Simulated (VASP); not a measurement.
# BaCa (P1) in VASP: further runs, part 2 of 2

VASP 6.6.1. The steps go on from the part before.

## Step 4: Single point, PBEsol

Contents of INCAR:

```
ALGO = Normal
EDIFF = 1E-7
ENCUT = 520
GGA = PS
ISIF = 2
ISMEAR = 1
LASPH = True
LCHARG = False
LREAL = False
LWAVE = False
NBANDS = 17
NELM = 80
PREC = Accurate
SIGMA = 0.005
```

Contents of KPOINTS:

```
k-points
0
Gamma
  6 6 6
```

Contents of POSCAR:

```
BaCa
1.0
    1.9201928500      1.1086238600      4.6722934100
   -1.9201928500      1.1086238600      4.6722934100
    0.0000000000     -2.2172477200      4.6722934100
Ba Ca
1 1
Direct
    0.0056260000      0.0096680000     -0.0214590000
    0.5037340000      0.5006580000      0.4900200000
```

Potentials or basis: VASP PAW PBE potentials, release 64 (Ba_sv, Ca_sv).

Run with:

```
$ cat potpaw_PBE.64/Ba_sv/POTCAR potpaw_PBE.64/Ca_sv/POTCAR > POTCAR
$ mpirun -np 1 vasp_std > vasp.out
```

OUTCAR:

```text
EDIFF = 1E-7
   ENCUT = 520
   GGA = PS
   ISIF = 2
   ISMEAR = 1
   LASPH = True
   LREAL = False
   NELM = 80
   PREC = Accurate

 ion  position               nearest neighbor table
   1  0.006  0.010  0.979-   2 3.20   2 3.20   2 3.21   2 3.23   2 3.24   2 3.24
   2  0.504  0.501  0.490-   1 3.20   1 3.20   1 3.21   1 3.23   1 3.24   1 3.24

  LATTYP: Found a trigonal (rhomboedric) cell.
 ALAT       =     5.1717031192
 COS(alpha) =     0.7242899988

  Lattice vectors:

 A1 = (   1.9201928500,   1.1086238600,   4.6722934100)
 A2 = (  -1.9201928500,   1.1086238600,   4.6722934100)
 A3 = (   0.0000000000,  -2.2172477200,   4.6722934100)

Analysis of symmetry for initial positions (statically):
=====================================================================
 Subroutine PRICEL returns:
 Original cell was already a primitive cell.

 Routine SETGRP: Setting up the symmetry group for a
 trigonal (rhombohedral) supercell.

 Subroutine GETGRP returns: Found  1 space group operations
 (whereof  1 operations were pure point group operations)
 out of a pool of 12 trial point group operations.

The static configuration has the point symmetry C_1 .

Analysis of symmetry for dynamics (positions and initial velocities):
=====================================================================
 Subroutine PRICEL returns:
 Original cell was already a primitive cell.

 Routine SETGRP: Setting up the symmetry group for a
 trigonal (rhombohedral) supercell.

 Subroutine GETGRP returns: Found  1 space group operations
 (whereof  1 operations were pure point group operations)
 out of a pool of 12 trial point group operations.

The dynamic configuration has the point symmetry C_1 .

 Subroutine INISYM returns: Found  1 space group operations
 (whereof  1 operations are pure point group operations),
 and found     1 'primitive' translations

----------------------------------------------------------------------------------------

                                     Primitive cell

  volume of cell :      59.6775

  direct lattice vectors                    reciprocal lattice vectors
     1.920192850  1.108623860  4.672293410     0.260390512  0.150336532  0.071342552
    -1.920192850  1.108623860  4.672293410    -0.260390512  0.150336532  0.071342552
     0.000000000 -2.217247720  4.672293410     0.000000000 -0.300673064  0.071342552

  length of vectors
     5.171703119  5.171703119  5.171703120     0.309021118  0.309021118  0.309021118

  position of ions in fractional coordinates (direct lattice)
     0.005626000  0.009668000  0.978541000
     0.503734000  0.500658000  0.490020000

  ion indices of the primitive-cell ions
   primitive index   ion index
                 1           1
                 2           2

----------------------------------------------------------------------------------------

 KPOINTS: k-points

Automatic generation of k-mesh.
 Grid dimensions read from file:
 generate k-points for:    6    6    6

 Generating k-lattice:

  Cartesian coordinates                     Fractional coordinates (reciprocal lattice)
     0.043398419  0.025056089  0.011890425     0.166666667  0.000000000 -0.000000000
    -0.043398419  0.025056089  0.011890425     0.000000000  0.166666667 -0.000000000
     0.000000000 -0.050112177  0.011890425    -0.000000000 -0.000000000  0.166666667

  Length of vectors
     0.051503520  0.051503520  0.051503520

  Shift w.r.t. Gamma in fractional coordinates (k-lattice)
     0.000000000  0.000000000  0.000000000

 Subroutine IBZKPT returns following result:
 ===========================================

 Found    112 irreducible k-points:

 Following reciprocal coordinates:
            Coordinates               Weight
  0.000000  0.000000  0.000000      1.000000
  0.166667 -0.000000 -0.000000      2.000000
 -0.000000  0.166667 -0.000000      2.000000
 -0.000000 -0.000000  0.166667      2.000000
  0.333333  0.000000 -0.000000      2.000000
  0.000000  0.333333 -0.000000      2.000000
[... 16 lines left out ...]
 -0.166667  0.500000  0.000000      2.000000
  0.166667 -0.000000  0.500000      2.000000
 [... further k-points ...]
   k-points           NKPTS =    112   k-points in BZ     NKDIM =    112   number of bands    NBANDS=     17
   number of dos      NEDOS =    301   number of ions     NIONS =      2
   total plane-waves  NPLWV =  64000
   dimension x,y,z NGX =    40 NGY =   40 NGZ =   40
   dimension x,y,z NGXF=    80 NGYF=   80 NGZF=   80
   ions per type =               1   1
   NGX,Y,Z   is equivalent  to a cutoff of  12.86, 12.86, 12.86 a.u.
   NGXF,Y,Z  is equivalent  to a cutoff of  25.72, 25.72, 25.72 a.u.
 SYSTEM =  unknown system
   PREC   = accura    normal or accurate (medium, high low for compatibility)
   ISTART =      0    job   : 0-new  1-cont  2-samecut
   ICHARG =      2    charge: 1-file 2-atom 10-const
   ISPIN  =      1    spin polarized calculation?
   LNONCOLLINEAR =      F non collinear calculations
   LSORBIT =      F    spin-orbit coupling
   LASPH  =      T    aspherical Exc in radial PAW
   ENCUT  =  520.0 eV  38.22 Ry    6.18 a.u.   9.62  9.62  9.62*2*pi/ulx,y,z
   NELM   =     80;   NELMIN=  2; NELMDL= -5     # of ELM steps
   EDIFF  = 0.1E-06   stopping-criterion for ELM
   LREAL  =      F    real-space projection
   EDIFFG = 0.1E-05   stopping-criterion for IOM
   NSW    =      0    number of steps for IOM
   IBRION =     -1    ionic relax: 0-MD 1-quasi-New 2-CG
   NFREE  =      0    steps in history (QN), initial steepest desc. (CG)
   ISIF   =      2    stress and relaxation
   ISYM   =      2    0-nonsym 1-usesym 2-fastsym
   POTIM  = 0.5000    time-step for ionic-motion
   TEBEG  =    0.0;   TEEND  =   0.0 temperature during run
   PSTRESS=    0.0 pullay stress
   NELECT =      20.0000    total number of electrons
   NUPDOWN=      -1.0000    fix difference up-down
   EMIN   =  10.00;   EMAX   =-10.00  energy-range for DOS
   EFERMI =   0.00;   METHOD = LEGACY
   ISMEAR =     1;   SIGMA  =   0.01  broadening in eV -4-tet -1-fermi 0-gaus
   EFERMI_NEDOS =   21; number of points for ismear=-14 and -15
   IALGO  =     38    algorithm
   IMIX   =      4    mixing-type and parameters
     AMIX     =   0.40;   BMIX     =  1.00
     AMIX_MAG =   1.60;   BMIX_MAG =  1.00
  volume/ion in A,a.u.               =      29.84       201.36
  Fermi-wavevector in a.u.,A,eV,Ry     =   1.137142  2.148887 17.593583  1.293092
  Thomas-Fermi vector in A             =   2.273847
   LORBIT       =      0    0 simple, 1 ext, 2 COOP (PROOUT), +10 PAW based schemes
   GGA     = PS    functional components
   LHFCALC =     F    Hartree Fock is set to
   AEXX    =    0.0000 exact exchange contribution
   IVDW    =     0    specifies the selected vdW correction
   LEPSILON=     F    determine dielectric tensor
   LRPA    =     F    only Hartree local field effects (RPA)
 non-spin polarized calculation
 Methfessel and Paxton  Order N= 1 SIGMA  =   0.01
  energy-cutoff  :      520.00
  volume of cell :       59.68
 maximum number of plane-waves:      1622
 NGX is ok and might be reduce to    40
   NGX = 19   NGY = 19   NGZ = 19

 number of electron      20.0000000 magnetization

 Free energy of the ion-electron system (eV)
  ---------------------------------------------------
  ext. energy  EPLUGINS =         0.00000000
  ---------------------------------------------------
  free energy    TOTEN  =        -2.80361524 eV

  energy without entropy =       -2.80355920  energy(sigma->0) =       -2.80359656

 E-fermi :   4.1683     XC(G=0):  -9.7025

 val. band max:        4.1673210822   @ k =   0.1667  -0.1667   0.3333
 cond. band min:       4.2089602175   @ k =   0.5000   0.3333  -0.3333
 fundamental gap:      0.0416391353
 Fermi energy:         4.1682850729

 k-point     1 :       0.0000    0.0000    0.0000
  band No.  band energies     occupation
      1     -36.9439      2.00000
      2     -23.9423      2.00000
      3     -18.2903      2.00000
      4     -17.9876      2.00000
      5     -17.9872      2.00000
      6      -9.3186      2.00000
[... 9 lines left out ...]
     16       9.1749      0.00000
     17       9.7801      0.00000

 k-point     2 :       0.1667   -0.0000   -0.0000
  band No.  band energies     occupation
      1     -36.9401      2.00000
      2     -23.9037      2.00000
      3     -18.2753      2.00000
      4     -18.0190      2.00000
      5     -17.9961      2.00000
      6      -9.3226      2.00000
[... 9 lines left out ...]
     16       8.8018      0.00000
     17       9.4541      0.00000
[... 421 lines left out ...]
 k-point    24 :       0.1667   -0.0000    0.5000
  band No.  band energies     occupation
      1     -36.9286      2.00000
      2     -23.7800      2.00000
      3     -18.2396      2.00000
      4     -18.1029      2.00000
      5     -18.0468      2.00000
      6      -9.7832      2.00000
[... 9 lines left out ...]
     16       8.3120      0.00000
     17       8.9886      0.00000

 [... further k-points ...]
[... 5 lines left out ...]
  --------------------------------------------------------------------------------------
  -------------------------------------------------------------------------------------
  Total        3.5803752      3.5806305      6.1941190      0.0001933      0.0053134      0.0017805
  in kB       96.1233058     96.1301605    166.2951933      0.0051899      0.1426496      0.0478022
  external PRESSURE =     119.5162198 kB  Pullay stress =       0.0000000 kB

 VOLUME and BASIS-vectors are now :
 -----------------------------------------------------------------------------
  energy-cutoff  :      520.00
  volume of cell :       59.68
      direct lattice vectors                 reciprocal lattice vectors
     1.920192850  1.108623860  4.672293410     0.260390512  0.150336532  0.071342552
    -1.920192850  1.108623860  4.672293410    -0.260390512  0.150336532  0.071342552
     0.000000000 -2.217247720  4.672293410     0.000000000 -0.300673064  0.071342552

 POSITION                                       TOTAL-FORCE (eV/Angst)
 -----------------------------------------------------------------------------------
     -0.00776     -2.15271      4.64349         0.005248     -0.014713      0.010586
      0.00591      0.02700      6.98233        -0.005248      0.014713     -0.010586
 -----------------------------------------------------------------------------------
    total drift:                                0.000006     -0.000016      0.000022

  FREE ENERGIE OF THE ION-ELECTRON SYSTEM (eV)
  ---------------------------------------------------
  free  energy   TOTEN  =        -2.8036152365 eV

  energy  without entropy=       -2.8035591986  energy(sigma->0) =       -2.80359656
```

OSZICAR:

```text
N       E                     dE             d eps       ncg     rms          rms(c)
DAV:   1     0.160814359929E+03    0.16081E+03   -0.98541E+03  3808   0.110E+03
DAV:   2     0.553798143437E+01   -0.15528E+03   -0.15189E+03  4837   0.287E+02
DAV:   3    -0.268893346731E+01   -0.82269E+01   -0.81405E+01  6571   0.556E+01
DAV:   4    -0.292849507001E+01   -0.23956E+00   -0.23937E+00  4769   0.717E+00
DAV:   5    -0.293266146181E+01   -0.41664E-02   -0.41612E-02  5942   0.841E-01    0.604E+00
DAV:   6    -0.284101455304E+01    0.91647E-01   -0.68527E-02  5044   0.168E+00    0.332E+00
DAV:   7    -0.280366751295E+01    0.37347E-01   -0.93335E-02  5772   0.185E+00    0.198E-01
DAV:   8    -0.280356055419E+01    0.10696E-03   -0.25497E-03  4848   0.312E-01    0.130E-01
DAV:   9    -0.280360847018E+01   -0.47916E-04   -0.23623E-04  5367   0.999E-02    0.349E-02
DAV:  10    -0.280361512813E+01   -0.66579E-05   -0.15468E-05  5404   0.280E-02    0.875E-03
DAV:  11    -0.280361547340E+01   -0.34528E-06   -0.13137E-06  4672   0.904E-03    0.235E-03
DAV:  12    -0.280361529438E+01    0.17902E-06   -0.96211E-08  3295   0.183E-03    0.785E-04
DAV:  13    -0.280361523647E+01    0.57915E-07   -0.32087E-08  2315   0.105E-03
   1 F= -.28036152E+01 E0= -.28035966E+01  d E =-.560379E-04
```

It took 2.7 min on 1 thread of Intel Xeon 8259CL, shared host; peak memory 0.32 GiB.

Results:

```
Free energy            : -2.8036 eV
Pressure               : 12.0 GPa
Largest force          : 0.019 eV/Å
Band gap on the k mesh : zero (bands 10 and 11 overlap by 0.41 eV)
```

Forces in eV/Å, atoms in the order of the input:
```
Ba   0.005 -0.015  0.011
Ca  -0.005  0.015 -0.011
```

Caveat: the cell stands under pressure; the PAW data sets were made with another functional, which shifts forces and pressure a little; spin-orbit coupling is left out, which moves the levels of the heavy elements.
